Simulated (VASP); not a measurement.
# Settings for Re: self-consistent run

Re, P1 (no. 1), 36 atoms in the cell. PBE; PAW potentials Re (PBE set). VASP 6.6.1.

Wanted: energy within 2 meV/atom; forces within 0.01 eV/Å.

What the run is for: forces in a large cell; Accuracy asked: standard; Cell repeated: 3 × 3 × 2.

POSCAR:
```
Re
1.0
    8.2824000000      0.0000000000      0.0000000000
   -4.1412000000      7.1727688044      0.0000000000
    0.0000000000      0.0000000000      8.9164000000
Re
36
Direct
    0.2274050000      0.1102290000      0.3746890000
    0.2212810000      0.1084440000      0.8776100000
    0.2211400000      0.4407200000      0.3725380000
    0.2307410000      0.4501740000      0.8739890000
    0.2180900000      0.7839110000      0.3694140000
    0.2176130000      0.7731200000      0.8794440000
    0.5554040000      0.1096490000      0.3714790000
    0.5588170000      0.1106480000      0.8789570000
    0.5607010000      0.4496250000      0.3763730000
    0.5558040000      0.4417640000      0.8783970000
    0.5531010000      0.7734470000      0.3787920000
    0.5523170000      0.7817770000      0.8718190000
    0.8901240000      0.1164500000      0.3776710000
    0.8901450000      0.1103510000      0.8783770000
    0.8977070000      0.4529480000      0.3691810000
[... 8 lines left out ...]
    0.1030130000      0.8798870000      0.6269000000
    0.4367300000      0.2219660000      0.1253360000
    0.4326360000      0.2246050000      0.6300670000
    0.4466460000      0.5544860000      0.1210370000
    0.4436370000      0.5577830000      0.6201410000
    0.4455020000      0.8822710000      0.1251500000
    0.4358940000      0.8870320000      0.6246380000
    0.7736490000      0.2209750000      0.1280320000
    0.7693980000      0.2154500000      0.6271690000
    0.7766050000      0.5540210000      0.1254710000
    0.7863070000      0.5601590000      0.6242630000
    0.7869830000      0.8954540000      0.1221840000
    0.7741360000      0.8832980000      0.6233460000
```

The series start from Plane-wave cutoff (eV): 260; Projection operators (LREAL): Auto, ROPT -0.00025; Precision mode (PREC): Normal; Parallel layout: defaults; Electronic algorithm: ALGO=Normal; Bands a block (NSIM): NSIM=4. Each series keeps the choices made before it, and each single choice may use up half of a tolerance.

## Plane-wave cutoff (eV)

| Plane-wave cutoff (eV) | Energy less reference (meV/atom) | Forces, largest deviation (eV/Å) | SCF iterations | Time (s) |
|---|---|---|---|---|
| 200 | 49.8 | 0.104 | 26 | 151 |
| 220 | 22.9 | 0.018 | 31 | 183 |
| 260 | 28.9 | 0.032 | 33 | 211 |
| 290 | 17.3 | 0.034 | 25 | 161 |
| 360 (reference) | 0.0 | 0.000 | 21 | 198 |

Chosen: 360; the next looser run is off by more than half of the tolerance, so convergence isn't shown beyond this value.

## Projection operators (LREAL)

| Projection operators (LREAL) | Energy less reference (meV/atom) | Forces, largest deviation (eV/Å) | SCF iterations | Time (s) |
|---|---|---|---|---|
| Auto, ROPT -0.005 | -19.6 | 0.139 | 22 | 160 |
| Auto, ROPT -0.002 | -3.8 | 0.104 | 22 | 157 |
| Auto, ROPT -0.001 | 1.9 | 0.011 | 21 | 139 |
| Auto, ROPT -0.0005 | 1.0 | 0.009 | 21 | 198 |
| Auto, ROPT -0.00025 | 0.1 | 0.008 | 21 | 198 |
| Auto, ROPT -0.0001 | -0.4 | 0.002 | 21 | 262 |
| False (reference) | 0.0 | 0.000 | 21 | 241 |

Chosen: Auto, ROPT -0.0001, the loosest value from which every tighter one stays within half of the tolerance.

## Precision mode (PREC)

| Precision mode (PREC) | Energy less reference (meV/atom) | Forces, largest deviation (eV/Å) | SCF iterations | Time (s) |
|---|---|---|---|---|
| SingleN | -0.1 | 0.002 | 21 | 210 |
| Normal | 0.0 | 0.002 | 21 | 262 |
| Accurate (reference) | 0.0 | 0.000 | 21 | 405 |

Chosen: SingleN.

## Parallel layout

| Parallel layout | Energy less reference (meV/atom) | Forces, largest deviation (eV/Å) | SCF iterations | Time (s) |
|---|---|---|---|---|
| defaults | 0.0 | 0.000 | 21 | 210 |
| NCORE=2 | 0.0 | 0.000 | 21 | 146 |
| NCORE=4 | 0.0 | 0.000 | 21 | 125 |
| NCORE=8 | 0.0 | 0.002 | 20 | 133 |
| KPAR=2 | 0.0 | 0.000 | 21 | 149 |
| KPAR=2 NCORE=2 | 0.0 | 0.000 | 21 | 140 |
| KPAR=4 | 0.0 | 0.000 | 21 | 135 |
| KPAR=4 NCORE=2 | 0.0 | 0.002 | 20 | 142 |
| KPAR=8 | 0.0 | 0.002 | 20 | 166 |
| NPAR=2 | 0.0 | 0.000 | 21 | 123 |

Chosen: NPAR=2, the fastest of those that stay within half of the tolerance.

## Electronic algorithm

| Electronic algorithm | Energy less reference (meV/atom) | Forces, largest deviation (eV/Å) | SCF iterations | Time (s) |
|---|---|---|---|---|
| ALGO=Normal | 0.0 | 0.000 | 21 | 123 |
| ALGO=Fast | 0.0 | 0.001 | 38 | 158 |
| ALGO=VeryFast | no result | no result | 120 | 551 |
| ALGO=All ISEARCH=1 | 0.0 | 0.003 | 110 | 345 |

Chosen: ALGO=Normal; no other choice that stays within half of the tolerance saves 30 % of the time.

## Bands a block (NSIM)

| Bands a block (NSIM) | Energy less reference (meV/atom) | Forces, largest deviation (eV/Å) | SCF iterations | Time (s) |
|---|---|---|---|---|
| NSIM=4 | 0.0 | 0.000 | 21 | 123 |
| NSIM=1 | 0.0 | 0.002 | 20 | 134 |
| NSIM=2 | 0.0 | 0.002 | 22 | 144 |
| NSIM=8 | 0.0 | 0.001 | 21 | 119 |
| NSIM=16 | 0.0 | 0.001 | 19 | 142 |

Chosen: NSIM=4.

## All choices together

| Input | Energy less reference (meV/atom) | Forces, largest deviation (eV/Å) | Time (s) |
|---|---|---|---|
| the program's defaults (naive) | 28.4 | 0.068 | 91 |
| chosen settings | -0.5 | 0.002 | 123 |
| reference settings throughout | 0.0 | 0.000 | 224 |

The chosen settings stay within the tolerance of the reference run, but the reference itself isn't shown to be converged in: Plane-wave cutoff (eV).

## The input

INCAR:
```
SYSTEM = Re
  GGA = PE
  ISMEAR = 1
  SIGMA = 0.1
  LWAVE = .FALSE.
  LCHARG = .FALSE.
  ISIF = 2
  ISYM = 0
  PREC = SingleN
  LASPH = .TRUE.
  LREAL = Auto
  ALGO = Normal
  EDIFF = 1E-6
  NELM = 120
  GGA_COMPAT = .FALSE.
  ENCUT = 360
  ROPT = -0.0001
  NPAR = 2
  NSIM = 4
```

KPOINTS:
```
k-points
0
Gamma
  3 3 2
```

Commands:
```
cat potpaw_PBE.64/Re/POTCAR > POTCAR
mpirun -np 8 vasp_std > vasp.out
```

Limits: Only the k mesh 3 × 3 × 2 was run, so its error is untested.

The chosen input took VASP 6.6.1 123 s on 8 cores (Intel Xeon Platinum 8488C (Sapphire Rapids)), a shared host.

## An input that fails: Gamma-only program on a mesh of k points

VASP's message: You are using the Gamma-point-only version with more than one k-point or some other non-Gamma k-point.

k mesh: 3 × 3 × 2 becomes 2 × 2 × 2.

Changes against the starting input:
```
- NELM = 120
+ NELM = 50
- vasp_std
+ vasp_gam
(KPOINTS)
-k-points
+Automatic mesh
-  3 3 2
+  2 2 2
+  0 0 0
```
